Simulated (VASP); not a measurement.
# LiMg (P-6m2) in VASP: further runs

The runs below take LiMg through vibrations by perturbation theory, with PBEsol.

Everything below comes from runs of VASP 6.6.1. Logs are shortened: lines on timing, memory, paths and dates and some standing lists are left out, and cuts for length are marked.

### 1 The cell of the first run

The structure is hexagonal, space group P-6m2 (No. 187). Conventional cell: a = 3.080 Å, b = 3.080 Å, c = 4.968 Å, α = 90.00°, β = 90.00°, γ = 120.00°. Within 4.0 Å of Li (site symmetry -6m2) lie 6 Mg at 3.05 Å and 6 Li at 3.08 Å. Within 4.0 Å of Mg (site symmetry -6m2) lie 6 Li at 3.05 Å and 6 Mg at 3.08 Å.

### 2 Vibrations by perturbation theory, PBEsol (20.40 Å³/atom)

File INCAR:

```
SYSTEM = LiMg
PREC = Accurate
ENCUT = 520
EDIFF = 1E-8
ISMEAR = -1
SIGMA = 0.08
LREAL = .False.
LASPH = .True.
NELM = 80
ALGO = Normal
ISIF = 2
LWAVE = .False.
LCHARG = .False.
GGA = PS
IBRION = 8
NSW = 1
```

File KPOINTS:

```
regular mesh
0
Gamma
  12 12 8
  0 0 0
```

File POSCAR:

```
LiMg
1.0
    3.0795818852      0.0000000000      0.0000000000
   -1.5397909426      2.6669961456      0.0000000000
    0.0000000000      0.0000000000      4.9679211648
Li Mg
1 1
Direct
    0.0000000000      0.0000000000      0.0000000000
    0.6666666667      0.3333333333      0.5000000000
```

Potentials or basis: VASP PAW PBE potentials, release 64 (Li_sv, Mg).

Started as:

```bash
cat potpaw_PBE.64/Li_sv/POTCAR potpaw_PBE.64/Mg/POTCAR > POTCAR
mpirun -np 1 vasp_std > vasp.out
```

OUTCAR:

```text
SYSTEM = LiMg
   PREC = Accurate
   ENCUT = 520
   EDIFF = 1E-8
   ISMEAR = -1
   LREAL = .False.
   LASPH = .True.
   NELM = 80
   ISIF = 2
   GGA = PS
   IBRION = 8
   NSW = 1

 ion  position               nearest neighbor table
   1  0.000  0.000  0.000-   2 3.05   2 3.05   2 3.05   2 3.05   2 3.05   2 3.05
   2  0.667  0.333  0.500-   1 3.05   1 3.05   1 3.05   1 3.05   1 3.05   1 3.05

  LATTYP: Found a hexagonal cell.
 ALAT       =     3.0795818852
 C/A-ratio  =     1.6131804089

  Lattice vectors:

 A1 = (   3.0795818852,   0.0000000000,   0.0000000000)
 A2 = (  -1.5397909426,   2.6669961456,   0.0000000000)
 A3 = (   0.0000000000,   0.0000000000,   4.9679211648)

Analysis of symmetry for initial positions (statically):
=====================================================================
 Subroutine PRICEL returns:
 Original cell was already a primitive cell.

 Routine SETGRP: Setting up the symmetry group for a
 hexagonal supercell.

 Subroutine GETGRP returns: Found 12 space group operations
 (whereof 12 operations were pure point group operations)
 out of a pool of 24 trial point group operations.

The static configuration has the point symmetry D_3h.

Analysis of symmetry for dynamics (positions and initial velocities):
=====================================================================
 Subroutine PRICEL returns:
 Original cell was already a primitive cell.

 Routine SETGRP: Setting up the symmetry group for a
 hexagonal supercell.

 Subroutine GETGRP returns: Found 12 space group operations
 (whereof 12 operations were pure point group operations)
 out of a pool of 24 trial point group operations.

The dynamic configuration has the point symmetry D_3h.

 Subroutine INISYM returns: Found 12 space group operations
 (whereof 12 operations are pure point group operations),
 and found     1 'primitive' translations

----------------------------------------------------------------------------------------

                                     Primitive cell

  volume of cell :      40.8027

  direct lattice vectors                    reciprocal lattice vectors
     3.079581885  0.000000000  0.000000000     0.324719406  0.187476836  0.000000000
    -1.539790943  2.666996146  0.000000000     0.000000000  0.374953673  0.000000000
     0.000000000  0.000000000  4.967921165     0.000000000  0.000000000  0.201291439

  length of vectors
     3.079581885  3.079581885  4.967921165     0.374953673  0.374953673  0.201291439

  position of ions in fractional coordinates (direct lattice)
     0.000000000  0.000000000  0.000000000
     0.666666667  0.333333333  0.500000000

  ion indices of the primitive-cell ions
   primitive index   ion index
                 1           1
                 2           2

----------------------------------------------------------------------------------------

 KPOINTS: regular mesh

Automatic generation of k-mesh.
 Grid dimensions read from file:
 generate k-points for:   12   12    8

 Generating k-lattice:

  Cartesian coordinates                     Fractional coordinates (reciprocal lattice)
     0.027059950  0.015623070  0.000000000     0.083333333  0.000000000  0.000000000
     0.000000000  0.031246139  0.000000000     0.000000000  0.083333333  0.000000000
     0.000000000  0.000000000  0.025161430     0.000000000  0.000000000  0.125000000

  Length of vectors
     0.031246139  0.031246139  0.025161430

  Shift w.r.t. Gamma in fractional coordinates (k-lattice)
[... 76 lines left out ...]
   LORBIT       =      0    0 simple, 1 ext, 2 COOP (PROOUT), +10 PAW based schemes
   GGA     = PS    functional components
   LHFCALC =     F    Hartree Fock is set to
   AEXX    =    0.0000 exact exchange contribution
   IVDW    =     0    specifies the selected vdW correction
   LEPSILON=     F    determine dielectric tensor
   LRPA    =     F    only Hartree local field effects (RPA)
 non-spin polarized calculation
  energy-cutoff  :      520.00
  volume of cell :       40.80
 maximum number of plane-waves:      1124
 NGX is ok and might be reduce to    24
   NGX = 11   NGY = 11   NGZ = 19

--------------------------------------- Ionic step        1  -------------------------------------------

 number of electron       4.9999997 magnetization

 Free energy of the ion-electron system (eV)
  ---------------------------------------------------
  ext. energy  EPLUGINS =         0.00000000
  ---------------------------------------------------
  free energy    TOTEN  =        -3.75247303 eV

  energy without entropy =       -3.73253422  energy(sigma->0) =       -3.74250362

 E-fermi :   1.8073     XC(G=0):  -8.0050

 val. band max:        1.7900490705   @ k =   0.4167   0.0833   0.1250
 cond. band min:       1.8122089800   @ k =   0.3333   0.1667   0.5000
 fundamental gap:      0.0221599095
 Fermi energy:         1.8072796778

 k-point     1 :       0.0000    0.0000    0.0000
  band No.  band energies     occupation
      1     -43.9013      2.00000
      2      -3.9980      2.00000
      3       0.9759      1.99994
      4       3.0653      0.00000
      5      13.5432      0.00000
      6      13.5432      0.00000
[... 199 lines left out ...]
 k-point    24 :       0.3333    0.0000    0.1250
  band No.  band energies     occupation
      1     -43.8923      2.00000
      2      -1.7530      2.00000
      3       2.4102      0.00107
      4       4.3666      0.00000
      5       6.1531      0.00000
      6       9.1544      0.00000

 [... further k-points ...]

------------------------ aborting loop because EDIFF is reached ----------------------------------------

  FORCE on cell =-STRESS in cart. coord.  units (eV):
  Direction    XX          YY          ZZ          XY          YZ          ZX
  --------------------------------------------------------------------------------------
  -------------------------------------------------------------------------------------
  Total        0.2063918      0.2063918      0.1755096      0.0000000      0.0000000      0.0000000
  in kB        8.1042747      8.1042747      6.8916407      0.0000000      0.0000000      0.0000000
  external PRESSURE =       7.7000634 kB  Pullay stress =       0.0000000 kB

 VOLUME and BASIS-vectors are now :
 -----------------------------------------------------------------------------
  energy-cutoff  :      520.00
  volume of cell :       40.80
      direct lattice vectors                 reciprocal lattice vectors
     3.079581885  0.000000000  0.000000000     0.324719406  0.187476836  0.000000000
    -1.539790943  2.666996146  0.000000000     0.000000000  0.374953673  0.000000000
     0.000000000  0.000000000  4.967921165     0.000000000  0.000000000  0.201291439

 POSITION                                       TOTAL-FORCE (eV/Angst)
 -----------------------------------------------------------------------------------
      0.00000      0.00000      0.00000         0.000000      0.000000      0.000000
      1.53979      0.88900      2.48396        -0.000000      0.000000      0.000000
 -----------------------------------------------------------------------------------
    total drift:                                0.000000     -0.000000     -0.000000

  FREE ENERGIE OF THE ION-ELECTRON SYSTEM (eV)
  ---------------------------------------------------
  free  energy   TOTEN  =        -3.7524730259 eV

  energy  without entropy=       -3.7325342213  energy(sigma->0) =       -3.74250362

[... ionic steps 2 to 3 ...]

--------------------------------------- Ionic step        4  -------------------------------------------

------------------------ aborting loop because EDIFF is reached ----------------------------------------
[... 11 lines left out ...]
[... ionic steps 8 to 8 ...]

--------------------------------------- Ionic step        9  -------------------------------------------

 Free energy of the ion-electron system (eV)
  ---------------------------------------------------
  ---------------------------------------------------
  free energy    TOTEN  =        -0.00402405 eV

  energy without entropy =       -0.00402407

------------------------ aborting loop because EDIFF is reached ----------------------------------------

 INTERNAL STRAIN TENSOR  FOR ION    2  DIRECTION 3   (eV/Angst):
 -----------------------------------------------------------------------------
    -0.00003  0.00000  0.00000
     0.00000 -0.00003  0.00000
    -0.00000  0.00000 -0.00729

 INTERNAL STRAIN TENSOR FOR ION    2 for displacements in x,y,z  (eV/Angst):
          X           Y           Z          XY          YZ          ZX
  --------------------------------------------------------------------------------
  x     0.00000     0.00000     0.00000    -1.42091     0.00000     0.00000
  y    -1.42091     1.42091     0.00000     0.00000     0.00000     0.00000
  z     0.00000     0.00000     0.00000     0.00000     0.00000     0.00000

 SECOND DERIVATIVES (NOT SYMMETRIZED)
 ------------------------------------
               1X          1Y          1Z          2X          2Y          2Z
  1X    -0.442162    0.000000    0.000000    0.442162    0.000000    0.000000
  1Y     0.000000   -0.442162    0.000000    0.000000    0.442162    0.000000
  1Z     0.000000    0.000000   -2.152755    0.000000   -0.000000    2.152755
  2X     0.467662    0.000000    0.000000   -0.467662    0.000000    0.000000
  2Y     0.000000    0.467662    0.000000   -0.000000   -0.467662    0.000000
  2Z     0.000000    0.000000    2.125937    0.000000    0.000000   -2.125937

 Eigenvectors and eigenvalues of the dynamical matrix
 ----------------------------------------------------

   1 f  =    9.820023 THz    61.701025 2PiTHz  327.560714 cm-1    40.612334 meV
             X         Y         Z           dx          dy          dz
      0.000000  0.000000  0.000000     0.000000    0.000000    0.882220
      1.539791  0.888999  2.483961     0.000000    0.000000   -0.470837
[... 21 lines left out ...]
   6 f/i=    0.053220 THz     0.334391 2PiTHz    1.775226 cm-1     0.220100 meV
             X         Y         Z           dx          dy          dz
      0.000000  0.000000  0.000000    -0.483551   -0.000000    0.000000
      1.539791  0.888999  2.483961    -0.875316    0.000000    0.000000

--------------------------------------------------------------------------------------------------------

 ELASTIC MODULI CONTR FROM IONIC RELAXATION (kBar)
 Direction    XX          YY          ZZ          XY          YZ          ZX
 --------------------------------------------------------------------------------
 XX        -171.2004    171.2004      0.0000      0.0000      0.0000      0.0000
 YY         171.2004   -171.2004      0.0000     -0.0000      0.0000      0.0000
 ZZ           0.0000      0.0000      0.0000      0.0000      0.0000      0.0000
 XY           0.0000     -0.0000      0.0000   -171.2004      0.0000      0.0000
 YZ           0.0000      0.0000      0.0000      0.0000     -0.0000      0.0000
 ZX           0.0000      0.0000      0.0000      0.0000      0.0000      0.0000
 --------------------------------------------------------------------------------
```

Run time: 3.8 min. Hardware: 1 thread of Intel Xeon Platinum 8488C (Sapphire Rapids), shared host; peak memory 0.38 GiB.

What came out:

```yaml
Highest_phonon_frequency_at_Γ: 328 cm⁻¹
```

Phonon frequencies in cm⁻¹ (negative: imaginary):
| q point | frequencies |
| --- | --- |
| (0.000, 0.000, 0.000) | -2 -2 -1 150 150 328 |

Caveat: the cutoff is under 1.25 times the usual one of these potentials, so pressure, stress and relaxed cells hold a basis-set (Pulay) error; the PAW data sets were made with another functional, which shifts forces and pressure a little.

(Continued in part 2 of 2.)
